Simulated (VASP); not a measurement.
# AgAu (P-6m2) in VASP: single point with PBEsol

Aim: the single point of AgAu with PBEsol.

Program: VASP 6.6.1. These are calculated values, not measurements. Logs are shortened: lines on timing, memory, paths and dates and some standing lists are left out, and cuts for length are marked.

### 1 Starting point

It takes space group P-6m2 (No. 187, hexagonal). The conventional cell has a = 2.935 Å, b = 2.935 Å, c = 4.697 Å, α = 90.00°, β = 90.00°, γ = 120.00°. Ag (site symmetry -6m2) has 6 Au at 2.90 Å and 6 Ag at 2.94 Å as nearest neighbours. Au (site symmetry -6m2) is surrounded by 6 Ag at 2.90 Å and 6 Au at 2.94 Å.

The cell comes from a database or a generator and needn't be the stable form of this composition.

### 2 Single point, PBEsol

File INCAR:

```
SYSTEM = AgAu
  ALGO = Normal
  EDIFF = 1E-6
  ENCUT = 520
  GGA = PS
  ISIF = 2
  ISMEAR = 1
  LASPH = .TRUE.
  LCHARG = .FALSE.
  LREAL = .FALSE.
  LWAVE = .FALSE.
  NBANDS = 18
  NELM = 60
  PREC = Accurate
  SIGMA = 0.1
```

File KPOINTS:

```
k-points
0
G
  9 9 5
  0 0 0
```

File POSCAR:

```
AgAu
1.0
    2.9351666000      0.0000000000      0.0000000000
   -1.4675833000      2.5419288400      0.0000000000
    0.0000000000      0.0000000000      4.6969050500
Ag Au
1 1
Direct
    0.0000000000      0.0000000000      0.5000000000
    0.6666666667      0.3333333333      0.0000000000
```

Potentials or basis: VASP PAW PBE potentials, release 64 (Ag, Au).

On the command line:

```console
$ cat potpaw_PBE.64/Ag/POTCAR potpaw_PBE.64/Au/POTCAR > POTCAR
$ mpirun -np 1 vasp_std > vasp.out
```

OUTCAR:

```text
SYSTEM = AgAu
   EDIFF = 1E-6
   ENCUT = 520
   GGA = PS
   ISIF = 2
   ISMEAR = 1
   LASPH = .TRUE.
   LREAL = .FALSE.
   NELM = 60
   PREC = Accurate

 ion  position               nearest neighbor table
   1  0.000  0.000  0.500-   2 2.90   2 2.90   2 2.90   2 2.90   2 2.90   2 2.90
   2  0.667  0.333  0.000-   1 2.90   1 2.90   1 2.90   1 2.90   1 2.90   1 2.90

  LATTYP: Found a hexagonal cell.
 ALAT       =     2.9351666000
 C/A-ratio  =     1.6002175311

  Lattice vectors:

 A1 = (   2.9351666000,   0.0000000000,   0.0000000000)
 A2 = (  -1.4675833000,   2.5419288400,   0.0000000000)
 A3 = (   0.0000000000,   0.0000000000,   4.6969050500)

Analysis of symmetry for initial positions (statically):
=====================================================================
 Subroutine PRICEL returns:
 Original cell was already a primitive cell.

 Routine SETGRP: Setting up the symmetry group for a
 hexagonal supercell.

 Subroutine GETGRP returns: Found 12 space group operations
 (whereof 12 operations were pure point group operations)
 out of a pool of 24 trial point group operations.

The static configuration has the point symmetry D_3h.

Analysis of symmetry for dynamics (positions and initial velocities):
=====================================================================
 Subroutine PRICEL returns:
 Original cell was already a primitive cell.

 Routine SETGRP: Setting up the symmetry group for a
 hexagonal supercell.

 Subroutine GETGRP returns: Found 12 space group operations
 (whereof 12 operations were pure point group operations)
 out of a pool of 24 trial point group operations.

The dynamic configuration has the point symmetry D_3h.

 Subroutine INISYM returns: Found 12 space group operations
 (whereof 12 operations are pure point group operations),
 and found     1 'primitive' translations

----------------------------------------------------------------------------------------

                                     Primitive cell

  volume of cell :      35.0435

  direct lattice vectors                    reciprocal lattice vectors
     2.935166600  0.000000000  0.000000000     0.340696164  0.196701022  0.000000000
    -1.467583300  2.541928840  0.000000000     0.000000000  0.393402043  0.000000000
     0.000000000  0.000000000  4.696905050     0.000000000  0.000000000  0.212906156

  length of vectors
     2.935166600  2.935166600  4.696905050     0.393402043  0.393402043  0.212906156

  position of ions in fractional coordinates (direct lattice)
     0.000000000  0.000000000  0.500000000
     0.666666667  0.333333333  0.000000000

  ion indices of the primitive-cell ions
   primitive index   ion index
                 1           1
                 2           2

----------------------------------------------------------------------------------------

 KPOINTS: k-points

Automatic generation of k-mesh.
 Grid dimensions read from file:
 generate k-points for:    9    9    5

 Generating k-lattice:

  Cartesian coordinates                     Fractional coordinates (reciprocal lattice)
     0.037855129  0.021855669  0.000000000     0.111111111  0.000000000  0.000000000
     0.000000000  0.043711338  0.000000000     0.000000000  0.111111111  0.000000000
     0.000000000  0.000000000  0.042581231     0.000000000  0.000000000  0.200000000

  Length of vectors
     0.043711338  0.043711338  0.042581231

  Shift w.r.t. Gamma in fractional coordinates (k-lattice)
     0.000000000  0.000000000  0.000000000

 Subroutine IBZKPT returns following result:
 ===========================================

 Found     36 irreducible k-points:

 Following reciprocal coordinates:
            Coordinates               Weight
  0.000000  0.000000  0.000000      1.000000
  0.111111  0.000000  0.000000      6.000000
  0.222222  0.000000  0.000000      6.000000
  0.333333  0.000000  0.000000      6.000000
  0.444444  0.000000  0.000000      6.000000
  0.111111  0.111111  0.000000      6.000000
[... 16 lines left out ...]
  0.333333  0.222222  0.200000     24.000000
  0.333333  0.333333  0.200000      4.000000
 [... further k-points ...]
   k-points           NKPTS =     36   k-points in BZ     NKDIM =     36   number of bands    NBANDS=     18
   number of dos      NEDOS =    301   number of ions     NIONS =      2
   total plane-waves  NPLWV =  20736
   dimension x,y,z NGX =    24 NGY =   24 NGZ =   36
   dimension x,y,z NGXF=    48 NGYF=   48 NGZF=   72
   ions per type =               1   1
   NGX,Y,Z   is equivalent  to a cutoff of  13.59, 13.59, 12.74 a.u.
   NGXF,Y,Z  is equivalent  to a cutoff of  27.19, 27.19, 25.48 a.u.
 SYSTEM =  AgAu
   PREC   = accura    normal or accurate (medium, high low for compatibility)
   ISTART =      0    job   : 0-new  1-cont  2-samecut
   ICHARG =      2    charge: 1-file 2-atom 10-const
   ISPIN  =      1    spin polarized calculation?
   LNONCOLLINEAR =      F non collinear calculations
   LSORBIT =      F    spin-orbit coupling
   LASPH  =      T    aspherical Exc in radial PAW
   ENCUT  =  520.0 eV  38.22 Ry    6.18 a.u.   5.46  5.46  8.73*2*pi/ulx,y,z
   NELM   =     60;   NELMIN=  2; NELMDL= -5     # of ELM steps
   EDIFF  = 0.1E-05   stopping-criterion for ELM
   LREAL  =      F    real-space projection
   EDIFFG = 0.1E-04   stopping-criterion for IOM
   NSW    =      0    number of steps for IOM
   IBRION =     -1    ionic relax: 0-MD 1-quasi-New 2-CG
   NFREE  =      0    steps in history (QN), initial steepest desc. (CG)
   ISIF   =      2    stress and relaxation
   ISYM   =      2    0-nonsym 1-usesym 2-fastsym
   POTIM  = 0.5000    time-step for ionic-motion
   TEBEG  =    0.0;   TEEND  =   0.0 temperature during run
   PSTRESS=    0.0 pullay stress
   NELECT =      22.0000    total number of electrons
   NUPDOWN=      -1.0000    fix difference up-down
   EMIN   =  10.00;   EMAX   =-10.00  energy-range for DOS
   EFERMI =   0.00;   METHOD = LEGACY
   ISMEAR =     1;   SIGMA  =   0.10  broadening in eV -4-tet -1-fermi 0-gaus
   EFERMI_NEDOS =   21; number of points for ismear=-14 and -15
   IALGO  =     38    algorithm
   IMIX   =      4    mixing-type and parameters
     AMIX     =   0.40;   BMIX     =  1.00
     AMIX_MAG =   1.60;   BMIX_MAG =  1.00
  volume/ion in A,a.u.               =      17.52       118.24
  Fermi-wavevector in a.u.,A,eV,Ry     =   1.401780  2.648979 26.735260  1.964986
  Thomas-Fermi vector in A             =   2.524607
   LORBIT       =      0    0 simple, 1 ext, 2 COOP (PROOUT), +10 PAW based schemes
   GGA     = PS    functional components
   LHFCALC =     F    Hartree Fock is set to
   AEXX    =    0.0000 exact exchange contribution
   IVDW    =     0    specifies the selected vdW correction
   LEPSILON=     F    determine dielectric tensor
   LRPA    =     F    only Hartree local field effects (RPA)
 non-spin polarized calculation
 Methfessel and Paxton  Order N= 1 SIGMA  =   0.10
  energy-cutoff  :      520.00
  volume of cell :       35.04
 maximum number of plane-waves:       965
 NGX is ok and might be reduce to    24
   NGX = 11   NGY = 11   NGZ = 17

 number of electron      22.0000006 magnetization

 Free energy of the ion-electron system (eV)
  ---------------------------------------------------
  ext. energy  EPLUGINS =         0.00000000
  ---------------------------------------------------
  free energy    TOTEN  =        -7.32069554 eV

  energy without entropy =       -7.32052366  energy(sigma->0) =       -7.32063825

 E-fermi :   8.4570     XC(G=0): -12.4855

 val. band max:        8.3977038820   @ k =   0.1111   0.1111   0.2000
 cond. band min:       8.7528958009   @ k =   0.2222   0.0000   0.2000
 fundamental gap:      0.3551919189
 Fermi energy:         8.4569955928

 k-point     1 :       0.0000    0.0000    0.0000
  band No.  band energies     occupation
      1      -0.4424      2.00000
      2       1.8448      2.00000
      3       3.7861      2.00000
      4       3.7861      2.00000
      5       3.8301      2.00000
      6       4.1838      2.00000
[... 10 lines left out ...]
     17      25.8223      0.00000
     18      25.8223      0.00000

 k-point     2 :       0.1111    0.0000    0.0000
  band No.  band energies     occupation
      1      -0.0894      2.00000
      2       2.0564      2.00000
      3       3.5354      2.00000
      4       3.9622      2.00000
      5       3.9967      2.00000
      6       4.1801      2.00000
[... 10 lines left out ...]
     17      25.7392      0.00000
     18      26.5506      0.00000

 k-point     3 :       0.2222    0.0000    0.0000
  band No.  band energies     occupation
      1       0.8465      2.00000
      2       2.4057      2.00000
      3       3.3798      2.00000
      4       3.5232      2.00000
      5       3.9010      2.00000
      6       4.0428      2.00000
[... 10 lines left out ...]
     17      24.4396      0.00000
     18      25.5539      0.00000

 k-point     4 :       0.3333    0.0000    0.0000
  band No.  band energies     occupation
      1       1.7582      2.00000
      2       2.3145      2.00000
      3       2.8306      2.00000
      4       3.8032      2.00000
      5       3.8110      2.00000
      6       4.0858      2.00000
[... 375 lines left out ...]
      4       3.1324      2.00000
      5       3.9167      2.00000
      6       4.0148      2.00000
[... 10 lines left out ...]
     17      20.5203      0.00000
     18      24.3458      0.00000

 k-point    23 :       0.3333    0.2222    0.2000
  band No.  band energies     occupation
      1       2.3517      2.00000
      2       2.7424      2.00000
      3       2.9476      2.00000
      4       3.2224      2.00000
      5       3.6800      2.00000
      6       4.2026      2.00000
[... 10 lines left out ...]
     17      19.9796      0.00000
     18      21.9924      0.00000

 k-point    24 :       0.3333    0.3333    0.2000
  band No.  band energies     occupation
      1       2.5856      2.00000
      2       2.8083      2.00000
      3       2.8903      2.00000
      4       3.4384      2.00000
      5       3.7093      2.00000
      6       3.8782      2.00000
[... 10 lines left out ...]
     17      21.2179      0.00000
     18      21.7192      0.00000

 [... further k-points ...]
[... 5 lines left out ...]
  --------------------------------------------------------------------------------------
  -------------------------------------------------------------------------------------
  Total       -1.6068438     -1.6068438     -0.4873784      0.0000000      0.0000000     -0.0000000
  in kB      -73.4642966    -73.4642966    -22.2827577      0.0000000      0.0000000     -0.0000000
  external PRESSURE =     -56.4037836 kB  Pullay stress =       0.0000000 kB

 VOLUME and BASIS-vectors are now :
 -----------------------------------------------------------------------------
  energy-cutoff  :      520.00
  volume of cell :       35.04
      direct lattice vectors                 reciprocal lattice vectors
     2.935166600  0.000000000  0.000000000     0.340696164  0.196701022  0.000000000
    -1.467583300  2.541928840  0.000000000     0.000000000  0.393402043  0.000000000
     0.000000000  0.000000000  4.696905050     0.000000000  0.000000000  0.212906156

 POSITION                                       TOTAL-FORCE (eV/Angst)
 -----------------------------------------------------------------------------------
      0.00000      0.00000      2.34845         0.000000     -0.000000      0.000000
      1.46758      0.84731      0.00000        -0.000000      0.000000      0.000000
 -----------------------------------------------------------------------------------
    total drift:                               -0.000000      0.000000      0.000000

  FREE ENERGIE OF THE ION-ELECTRON SYSTEM (eV)
  ---------------------------------------------------
  free  energy   TOTEN  =        -7.3206955442 eV

  energy  without entropy=       -7.3205236556  energy(sigma->0) =       -7.32063825
```

Wall time 11 s (1 thread of Intel Xeon Platinum 8375C at 2.90GHz (Ice Lake), shared host); peak memory 0.16 GiB.

What came out:

```
Free energy            : -7.3207 eV
Pressure               : -5.6 GPa
Band gap on the k mesh : none (metal or under the smearing width)
```

Levels at points of the mesh, in eV from the Fermi level:
| k point | band 9 | band 10 | band 11 | band 12 | band 13 | band 14 |
| --- | --- | --- | --- | --- | --- | --- |
| (0.00, 0.00, 0.00) | -4.06 | -2.63 | -2.63 | -0.60 | 3.36 | 14.60 |

Caveat: the PAW data sets were made with another functional, which shifts forces and pressure a little.
